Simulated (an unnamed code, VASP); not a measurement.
# Cross-check of SiC (Moissanite 3C) between VASP and the unnamed code

Wanted: the spread between two codes on one cell, functional and k mesh. The cell is taken from a series of runs on this material, whose earlier steps may have relaxed, scaled, displaced or heated it; both programs get it as it stands.

Calculated with the unnamed code; plane waves, with VASP 6.6.1 beside it; LDA.

### 1. Starting point

The structure is cubic, space group F-43m (No. 216). The conventional cell has a = 4.325 Å, b = 4.325 Å, c = 4.325 Å, α = 90.00°, β = 90.00°, γ = 90.00°. Si has 4 C at 1.87 Å nearest. Nearest to C lie 4 Si at 1.87 Å. Farther neighbours are not listed.

Structure file:

```xyz
2
Lattice="-2.1626 0.0000 2.1626 0.0000 2.1626 2.1626 -2.1626 2.1626 0.0000" Properties=species:S:1:pos:R:3 pbc="T T T"
Si    0.0000    0.0000    0.0000
C    -1.0813    1.0813    1.0813
```

### 2. VASP: zone-centre phonons, LDA

Second derivatives magnify differences that forces hide, and they need a tight electronic threshold.

Lines of VASP's logs that name or quote its potential files are left out.

INCAR reads:

```
SYSTEM = SiC
PREC = Accurate
ENCUT = 600
EDIFF = 1E-08
NELM = 120
ISMEAR = 0
SIGMA = 0.01
LREAL = .FALSE.
ALGO = Normal
GGA = PW92
NBANDS = 10
LORBIT = 11
LWAVE = .FALSE.
LCHARG = .FALSE.
ISIF = 2
IBRION = 8
LEPSILON = .TRUE.
LASPH = .TRUE.
GGA_COMPAT = .FALSE.
EFERMI = MIDGAP
KPAR = 2
```

POSCAR reads:

```
SiC
1.0
   -2.1626207487      0.0000000000      2.1626207487
    0.0000000000      2.1626207487      2.1626207487
   -2.1626207487      2.1626207487      0.0000000000
Si C
1 1
Direct
    0.0000000000      0.0000000000      0.0000000000
    0.2500000000      0.2500000000      0.2500000000
```

KPOINTS reads:

```
Automatic mesh
0
Gamma
12 12 12
0 0 0
```

Potentials, in the order of the species: Si and C (LDA family, release 64).

Command:

```bash
mpirun -np 2 vasp_std
```

What it wrote:

```text
[banner, memory and clock lines left out]
running    2 mpi-ranks, on    1 nodes
 distrk:  each k-point on    1 cores,    2 groups
 distr:  one band on    1 cores,    1 groups

 POSCAR found type information on POSCAR SiC
 POSCAR found :  2 types and       2 ions
|                                                                             |
|               ----> ADVICE to this user running VASP <----                  |
|                                                                             |
|     You enforced a specific xc type in the INCAR file but a different       |
|     [... a line on the potential file left out ...]
|     I HOPE YOU KNOW WHAT YOU ARE DOING!                                     |
|                                                                             |

 LDA part: xc-table for (Slater(with rela. corr.)+PW92), standard interpolation
 POSCAR, INCAR and KPOINTS ok, starting setup
 FFT: planning ... GRIDC
 FFT: planning ... GRID_SOFT
 FFT: planning ... GRID
 WAVECAR not read
 entering main loop
       N       E                     dE             d eps       ncg     rms          rms(c)
DAV:   1     0.378455254117E+01    0.37846E+01   -0.42762E+03  1464   0.759E+02
DAV:   2    -0.180837644952E+02   -0.21868E+02   -0.20692E+02  1886   0.121E+02
DAV:   3    -0.187633562239E+02   -0.67959E+00   -0.67849E+00  1726   0.185E+01
DAV:   4    -0.187661418767E+02   -0.27857E-02   -0.27854E-02  1662   0.148E+00
DAV:   5    -0.187661555782E+02   -0.13702E-04   -0.13701E-04  1718   0.970E-02    0.931E+00
DAV:   6    -0.167526659211E+02    0.20135E+01   -0.75825E+00  1500   0.133E+01    0.410E+00
DAV:   7    -0.166761728715E+02    0.76493E-01   -0.39838E-01  1698   0.394E+00    0.182E+00
DAV:   8    -0.166555879280E+02    0.20585E-01   -0.27265E-02  1530   0.107E+00    0.178E-01
DAV:   9    -0.166552233611E+02    0.36457E-03   -0.18111E-03  1762   0.249E-01    0.950E-02
DAV:  10    -0.166552377878E+02   -0.14427E-04   -0.11239E-04  1524   0.711E-02    0.318E-02
DAV:  11    -0.166552382123E+02   -0.42455E-06   -0.30259E-06  1724   0.120E-02    0.135E-02
DAV:  12    -0.166552379895E+02    0.22282E-06   -0.67736E-07  1508   0.427E-03    0.599E-04
DAV:  13    -0.166552379888E+02    0.66768E-09   -0.29563E-08  1578   0.116E-03
   1 F= -.16655238E+02 E0= -.16655238E+02  d E =0.000000E+00
 Linear response reoptimize wavefunctions to high precision
DAV:   1    -0.166552379893E+02   -0.43281E-09   -0.40833E-10  1012   0.144E-04
DAV:   2    -0.166552379893E+02    0.34106E-12   -0.13551E-11   772   0.330E-05
 Linear response G [H, r] |phi>, progress :
  Direction:   1
       N       E                     dE             d eps       ncg     rms
RMM:   1    -0.380991935859E+02   -0.38099E+02   -0.54002E+01  3706   0.409E+01
RMM:   2    -0.323521645276E+02    0.57470E+01   -0.11663E+00  2287   0.965E+00
RMM:   3    -0.323981896395E+02   -0.46025E-01    0.15015E-02  2370   0.908E-01
RMM:   4    -0.324006964968E+02   -0.25069E-02    0.34126E-03  2483   0.101E-01
RMM:   5    -0.324010116197E+02   -0.31512E-03    0.43852E-04  2483   0.129E-02
RMM:   6    -0.324010454908E+02   -0.33871E-04    0.10336E-04  2605   0.185E-03
RMM:   7    -0.324010487041E+02   -0.32132E-05    0.71534E-05  2389   0.383E-04
RMM:   8    -0.324010489931E+02   -0.28900E-06    0.69905E-05  2041   0.181E-04
RMM:   9    -0.324010495974E+02   -0.60430E-06    0.76651E-05  1779   0.163E-04
RMM:  10    -0.324010500291E+02   -0.43170E-06    0.51612E-05  1635   0.163E-04
RMM:  11    -0.324010500728E+02   -0.43700E-07    0.64526E-05  1350   0.164E-04
RMM:  12    -0.324010501549E+02   -0.82078E-07    0.40887E-05  1002   0.161E-04
 Linear response G [H, r] |phi>, progress :
  Direction:   2
       N       E                     dE             d eps       ncg     rms
RMM:   1    -0.409065256419E+02   -0.40907E+02   -0.49090E+01  3690   0.433E+01
RMM:   2    -0.323500749261E+02    0.85565E+01   -0.18890E+00  2313   0.113E+01
RMM:   3    -0.323958232954E+02   -0.45748E-01    0.37076E-03  2383   0.110E+00
RMM:   4    -0.323981022753E+02   -0.22790E-02    0.31874E-03  2504   0.126E-01
RMM:   5    -0.323984212967E+02   -0.31902E-03    0.29768E-04  2489   0.164E-02
RMM:   6    -0.323984560787E+02   -0.34782E-04   -0.44120E-05  2616   0.234E-03
RMM:   7    -0.323984593147E+02   -0.32360E-05   -0.74991E-05  2437   0.470E-04
RMM:   8    -0.323984601598E+02   -0.84509E-06   -0.77188E-05  2094   0.209E-04
RMM:   9    -0.323984603827E+02   -0.22292E-06   -0.70662E-05  1799   0.182E-04
RMM:  10    -0.323984610545E+02   -0.67179E-06   -0.58173E-05  1630   0.182E-04
RMM:  11    -0.323984604429E+02    0.61166E-06   -0.80879E-05  1369   0.182E-04
RMM:  12    -0.323984598972E+02    0.54566E-06   -0.55976E-05  1042   0.179E-04
 Linear response G [H, r] |phi>, progress :
  Direction:   3
       N       E                     dE             d eps       ncg     rms
RMM:   1    -0.256426728416E+02   -0.25643E+02    0.83160E+01  3519   0.421E+01
RMM:   2    -0.223372384134E+02    0.33054E+01   -0.21999E+00  2281   0.106E+01
RMM:   3    -0.223310888891E+02    0.61495E-02   -0.29307E-02  2328   0.108E+00
RMM:   4    -0.223306028271E+02    0.48606E-03   -0.34155E-04  2487   0.127E-01
RMM:   5    -0.223306024347E+02    0.39244E-06   -0.35621E-06  2445   0.173E-02
RMM:   6    -0.223306027266E+02   -0.29192E-06    0.61417E-07  2521   0.253E-03
[...]
change of polarisation eV/A/(eV/A) component  3 :     0.066     0.079     0.377
 dielectric tensor                  component  3 :     0.591     0.705     4.370
 Linear response to external field, progress :
  Direction:   1
       N       E                     dE             d eps       ncg     rms          rms(c)
RMM:   1    -0.340896394763E+00   -0.34090E+00   -0.13547E+00 12844   0.252E+00
RMM:   2    -0.349350497417E+00   -0.84541E-02   -0.25801E-03  8950   0.368E-01    0.860E-01
RMM:   3    -0.339650320769E+00    0.97002E-02   -0.49359E-03  8938   0.418E-01    0.499E-01
RMM:   4    -0.348377665728E+00   -0.87273E-02   -0.59497E-03  9010   0.461E-01    0.750E-02
RMM:   5    -0.350400553832E+00   -0.20229E-02   -0.12981E-04  9068   0.843E-02    0.930E-03
RMM:   6    -0.350484037203E+00   -0.83483E-04   -0.12451E-06  9436   0.841E-03    0.467E-03
RMM:   7    -0.350527711244E+00   -0.43674E-04   -0.79529E-08  9307   0.215E-03    0.284E-04
RMM:   8    -0.350531031740E+00   -0.33205E-05   -0.38561E-09  9929   0.411E-04    0.112E-04
RMM:   9    -0.350530235901E+00    0.79584E-06    0.94480E-11  8197   0.130E-04    0.200E-05
RMM:  10    -0.350530390303E+00   -0.15440E-06    0.43556E-13  5413   0.321E-05    0.775E-06
 change of polarisation eV/A/(eV/A) component  1 :     0.663    -0.123    -0.129
 dielectric tensor                  component  1 :     6.928    -1.101    -1.154
 Linear response to external field, progress :
  Direction:   2
       N       E                     dE             d eps       ncg     rms          rms(c)
RMM:   1    -0.340896364975E+00   -0.34090E+00   -0.13547E+00 12841   0.252E+00
RMM:   2    -0.349350485483E+00   -0.84541E-02   -0.25806E-03  8949   0.368E-01    0.860E-01
RMM:   3    -0.339650466463E+00    0.97000E-02   -0.49366E-03  8934   0.418E-01    0.499E-01
RMM:   4    -0.348377772645E+00   -0.87273E-02   -0.59510E-03  9010   0.461E-01    0.750E-02
RMM:   5    -0.350400640145E+00   -0.20229E-02   -0.12978E-04  9067   0.843E-02    0.930E-03
RMM:   6    -0.350484064620E+00   -0.83424E-04   -0.12385E-06  9435   0.841E-03    0.466E-03
RMM:   7    -0.350527745698E+00   -0.43681E-04   -0.79255E-08  9309   0.215E-03    0.284E-04
RMM:   8    -0.350531057853E+00   -0.33122E-05   -0.43220E-09  9903   0.411E-04    0.112E-04
RMM:   9    -0.350530260725E+00    0.79713E-06    0.18590E-11  8214   0.131E-04    0.187E-05
RMM:  10    -0.350530428178E+00   -0.16745E-06    0.13304E-10  5362   0.335E-05    0.642E-06
 change of polarisation eV/A/(eV/A) component  2 :    -0.170     0.663     0.101
 dielectric tensor                  component  2 :    -1.524     6.928     0.904
 Linear response to external field, progress :
  Direction:   3
       N       E                     dE             d eps       ncg     rms          rms(c)
RMM:   1    -0.340896475678E+00   -0.34090E+00   -0.13547E+00 12841   0.252E+00
RMM:   2    -0.349350486807E+00   -0.84540E-02   -0.25805E-03  8949   0.368E-01    0.860E-01
RMM:   3    -0.339650318110E+00    0.97002E-02   -0.49370E-03  8934   0.418E-01    0.499E-01
RMM:   4    -0.348377651349E+00   -0.87273E-02   -0.59509E-03  9008   0.461E-01    0.750E-02
RMM:   5    -0.350400550664E+00   -0.20229E-02   -0.12975E-04  9067   0.843E-02    0.930E-03
RMM:   6    -0.350484036340E+00   -0.83486E-04   -0.12322E-06  9436   0.841E-03    0.467E-03
RMM:   7    -0.350527711791E+00   -0.43675E-04   -0.78765E-08  9313   0.215E-03    0.284E-04
RMM:   8    -0.350531035823E+00   -0.33240E-05   -0.36089E-09  9920   0.411E-04    0.112E-04
RMM:   9    -0.350530238379E+00    0.79744E-06   -0.92649E-11  8191   0.130E-04    0.199E-05
RMM:  10    -0.350530391620E+00   -0.15324E-06   -0.21707E-11  5404   0.322E-05    0.773E-06
 change of polarisation eV/A/(eV/A) component  3 :    -0.168     0.103     0.663
 dielectric tensor                  component  3 :    -1.504     0.925     6.928
 Linear response DOF=           2
 Linear response progress:
  Degree of freedom:   1/  2
       N       E                     dE             d eps       ncg     rms          rms(c)
RMM:   1    -0.164028417924E-01   -0.16403E-01   -0.75788E-03 13202   0.874E-01
RMM:   2    -0.143993595076E-01    0.20035E-02   -0.79172E-04  8624   0.192E-01    0.133E-01
RMM:   3    -0.142782703843E-01    0.12109E-03    0.18804E-05  8772   0.481E-02    0.756E-02
RMM:   4    -0.143518729066E-01   -0.73603E-04    0.20436E-05  8856   0.472E-02    0.885E-03
RMM:   5    -0.143497535735E-01    0.21193E-05   -0.49730E-06  8982   0.783E-03    0.131E-03
RMM:   6    -0.143471202377E-01    0.26333E-05    0.54641E-07  9168   0.760E-04    0.637E-04
RMM:   7    -0.143457500830E-01    0.13702E-05    0.64248E-07  9171   0.245E-04    0.787E-05
RMM:   8    -0.143458914805E-01   -0.14140E-06   -0.55632E-09  9523   0.444E-05    0.197E-05
RMM:   9    -0.143459154899E-01   -0.24009E-07   -0.71660E-09  9530   0.168E-05    0.325E-06
RMM:  10    -0.143459112517E-01    0.42382E-08   -0.40554E-08  8913   0.708E-06    0.975E-07
 first order change of Fermi-energy   0.15945E+01
 force on displaced ion       1 direction 1 : -19.783  -0.000  -0.000
 Born effective charge ion    1 direction 1 :   2.717   0.000   0.000
 Linear response progress:
  Degree of freedom:   2/  2
       N       E                     dE             d eps       ncg     rms          rms(c)
RMM:   1    -0.126935965513E+00   -0.12694E+00    0.54485E-02 12264   0.209E+00
RMM:   2    -0.123761812679E+00    0.31742E-02   -0.23677E-03  8553   0.409E-01    0.210E-01
RMM:   3    -0.123785973662E+00   -0.24161E-04   -0.77245E-04  8411   0.176E-01    0.103E-01
RMM:   4    -0.124852591957E+00   -0.10666E-02   -0.60142E-04  8500   0.147E-01    0.187E-02
RMM:   5    -0.124833655966E+00    0.18936E-04   -0.53898E-06  8953   0.216E-02    0.182E-03
RMM:   6    -0.124842240715E+00   -0.85847E-05    0.17505E-08  9247   0.244E-03    0.889E-04
RMM:   7    -0.124837826257E+00    0.44145E-05    0.15303E-07  9198   0.494E-04    0.100E-04
RMM:   8    -0.124838562722E+00   -0.73647E-06   -0.91123E-09  9250   0.108E-04    0.288E-05
RMM:   9    -0.124838476924E+00    0.85798E-07   -0.19516E-08  9740   0.302E-05    0.426E-06
RMM:  10    -0.124838501264E+00   -0.24340E-07    0.58777E-10  9626   0.111E-05    0.189E-06
RMM:  11    -0.124838499928E+00    0.13359E-08    0.21126E-08  7456   0.802E-06    0.209E-07
 first order change of Fermi-energy  -0.15955E+01
 force on displaced ion       2 direction 1 : -19.783  -0.000  -0.000
 Born effective charge ion    2 direction 1 :  -2.718   0.000   0.000
 Born effective charges drift removed
 Linear response finished
```

Hardware: 2 MPI ranks of Intel Xeon Platinum 8481C at 2.70GHz (Sapphire Rapids), shared host.

OUTCAR, selected parts (step 2):

```text
ion  position               nearest neighbor table
   1  0.000  0.000  0.000-   2 1.87   2 1.87   2 1.87   2 1.87
   2  0.250  0.250  0.250-   1 1.87   1 1.87   1 1.87   1 1.87

  LATTYP: Found a face centered cubic cell.
 ALAT       =     4.3252414974

 Subroutine GETGRP returns: Found 24 space group operations
 (whereof 24 operations were pure point group operations)

The static configuration has the point symmetry T_d .

 Found     72 irreducible k-points:

   k-points           NKPTS =     72   k-points in BZ     NKDIM =     72   number of bands    NBANDS=     10

   dimension x,y,z NGX =    24 NGY =   24 NGZ =   24
   dimension x,y,z NGXF=    48 NGYF=   48 NGZF=   48

   ENCUT  =  600.0 eV  44.10 Ry    6.64 a.u.   6.11  6.11  6.11*2*pi/ulx,y,z

   NELECT =       8.0000    total number of electrons

 k-points in reciprocal lattice and weights: Automatic mesh
   0.00000000  0.00000000  0.00000000       0.001
   0.08333333  0.00000000  0.00000000       0.005
   0.16666667  0.00000000  0.00000000       0.005
   0.25000000  0.00000000  0.00000000       0.005
   0.33333333  0.00000000  0.00000000       0.005
   0.41666667  0.00000000  0.00000000       0.005
   0.50000000  0.00000000  0.00000000       0.002
   0.08333333  0.08333333  0.00000000       0.003
   0.16666667  0.08333333  0.00000000       0.014
[...]
-0.33333333  0.50000000  0.16666667       0.007
  -0.25000000  0.50000000  0.25000000       0.003

 average (electrostatic) potential at core
       1 -81.6284       2 -48.7130

  Total        0.0716601      0.0716601      0.0716601     -0.0000000      0.0000000     -0.0000000
  in kB        5.6756688      5.6756688      5.6756688     -0.0000000      0.0000000     -0.0000000
  external PRESSURE =       5.6756688 kB  Pullay stress =       0.0000000 kB

  energy-cutoff  :      600.00
  volume of cell :       20.23
      direct lattice vectors                 reciprocal lattice vectors
    -2.162620749  0.000000000  2.162620749    -0.231200963 -0.231200963  0.231200963
     0.000000000  2.162620749  2.162620749     0.231200963  0.231200963  0.231200963
    -2.162620749  2.162620749  0.000000000    -0.231200963  0.231200963 -0.231200963

 POSITION                                       TOTAL-FORCE (eV/Angst)
 -----------------------------------------------------------------------------------
      0.00000      0.00000      0.00000         0.000000     -0.000000     -0.000000
     -1.08131      1.08131      1.08131        -0.000000      0.000000      0.000000
 -----------------------------------------------------------------------------------
    total drift:                               -0.000000      0.000000      0.000000

 MACROSCOPIC STATIC DIELECTRIC TENSOR (including local field effects in DFT)
 ------------------------------------------------------
           6.927946     0.000000     0.000000
           0.000000     6.927946     0.000000
          -0.000000    -0.000000     6.927946
 ------------------------------------------------------

 PIEZOELECTRIC TENSOR (including local field effects)  for field in x, y, z        (C/m^2)
          XX          YY          ZZ          XY          YZ          ZX
  --------------------------------------------------------------------------------
  x     0.00000    -0.00000    -0.00000     0.00000     0.98612     0.00000
  y    -0.00000     0.00000     0.00000     0.00000     0.00000     0.98612
  z     0.00000    -0.00000    -0.00000     0.98612     0.00000     0.00000

 BORN EFFECTIVE CHARGES (including local field effects) (in |e|, cummulative output)
 ---------------------------------------------------------------------------------
 ion    1
    1     2.71683     0.00000     0.00000
    2     0.00000     2.71683     0.00000
    3     0.00000     0.00000     2.71683
 ion    2
    1    -2.71683    -0.00000    -0.00000
    2    -0.00000    -2.71683     0.00000
    3    -0.00000    -0.00000    -2.71683

 Eigenvectors and eigenvalues of the dynamical matrix
 ----------------------------------------------------

   1 f  =   23.973000 THz   150.626799 2PiTHz  799.653191 cm-1    99.144315 meV
             X         Y         Z           dx          dy          dz
      0.000000  0.000000  0.000000    -0.547311    0.000000    0.000000
     -1.081310  1.081310  1.081310     0.836929    0.000000    0.000000

   2 f  =   23.973000 THz   150.626799 2PiTHz  799.653191 cm-1    99.144315 meV
             X         Y         Z           dx          dy          dz
      0.000000  0.000000  0.000000     0.000000   -0.547311    0.000000
     -1.081310  1.081310  1.081310     0.000000    0.836929    0.000000

   3 f  =   23.973000 THz   150.626799 2PiTHz  799.653191 cm-1    99.144315 meV
             X         Y         Z           dx          dy          dz
      0.000000  0.000000  0.000000     0.000000    0.000000   -0.547311
     -1.081310  1.081310  1.081310     0.000000    0.000000    0.836929

   4 f/i=    0.000165 THz     0.001038 2PiTHz    0.005512 cm-1     0.000683 meV
             X         Y         Z           dx          dy          dz
      0.000000  0.000000  0.000000    -0.836929    0.000000    0.000000
     -1.081310  1.081310  1.081310    -0.547311    0.000000    0.000000

   5 f/i=    0.000165 THz     0.001038 2PiTHz    0.005512 cm-1     0.000683 meV
             X         Y         Z           dx          dy          dz
      0.000000  0.000000  0.000000     0.000000    0.836929    0.000000
     -1.081310  1.081310  1.081310     0.000000    0.547311    0.000000

   6 f/i=    0.000165 THz     0.001038 2PiTHz    0.005512 cm-1     0.000683 meV
             X         Y         Z           dx          dy          dz
      0.000000  0.000000  0.000000     0.000000    0.000000    0.836929
     -1.081310  1.081310  1.081310     0.000000    0.000000    0.547311

 MACROSCOPIC STATIC DIELECTRIC TENSOR IONIC CONTRIBUTION
 ------------------------------------------------------
           3.337542     0.000000     0.000000
           0.000000     3.337542     0.000000
           0.000000     0.000000     3.337542
 ------------------------------------------------------

 ELASTIC MODULI CONTR FROM IONIC RELAXATION (kBar)
 Direction    XX          YY          ZZ          XY          YZ          ZX
 --------------------------------------------------------------------------------
 XX          -0.0000      0.0000      0.0000      0.0000     -0.0000      0.0000
 YY           0.0000     -0.0000      0.0000      0.0000      0.0000      0.0000
 ZZ           0.0000      0.0000     -0.0000      0.0000      0.0000      0.0000
 XY           0.0000      0.0000      0.0000   -283.6316      0.0000      0.0000
 YZ          -0.0000      0.0000      0.0000      0.0000   -283.6316      0.0000
 ZX           0.0000      0.0000      0.0000      0.0000      0.0000   -283.6316
 --------------------------------------------------------------------------------

 PIEZOELECTRIC TENSOR IONIC CONTR  for field in x, y, z        (C/m^2)
          XX          YY          ZZ          XY          YZ          ZX
  --------------------------------------------------------------------------------
  x    -0.00000     0.00000     0.00000    -0.00000    -0.91551    -0.00000
  y    -0.00000     0.00000     0.00000     0.00000    -0.00000    -0.91551
  z    -0.00000     0.00000     0.00000    -0.91551    -0.00000    -0.00000
```

[end of part 1 of 2]

[Lines on the potential files, build, host, timing and source positions are cut from VASP's logs without a mark.]

[Logs are printed without paths, hosts, clocks, repeated set-up lines and the standing remarks that a program may print on its own settings, such as how far it seeks lower states.]

[Hosts, paths, dates, database ids (printed as entryN), source tags and the programs' standing remarks are cut or masked in the printed files.]

[VASP runs that did not converge can be left out without a line of their own.]
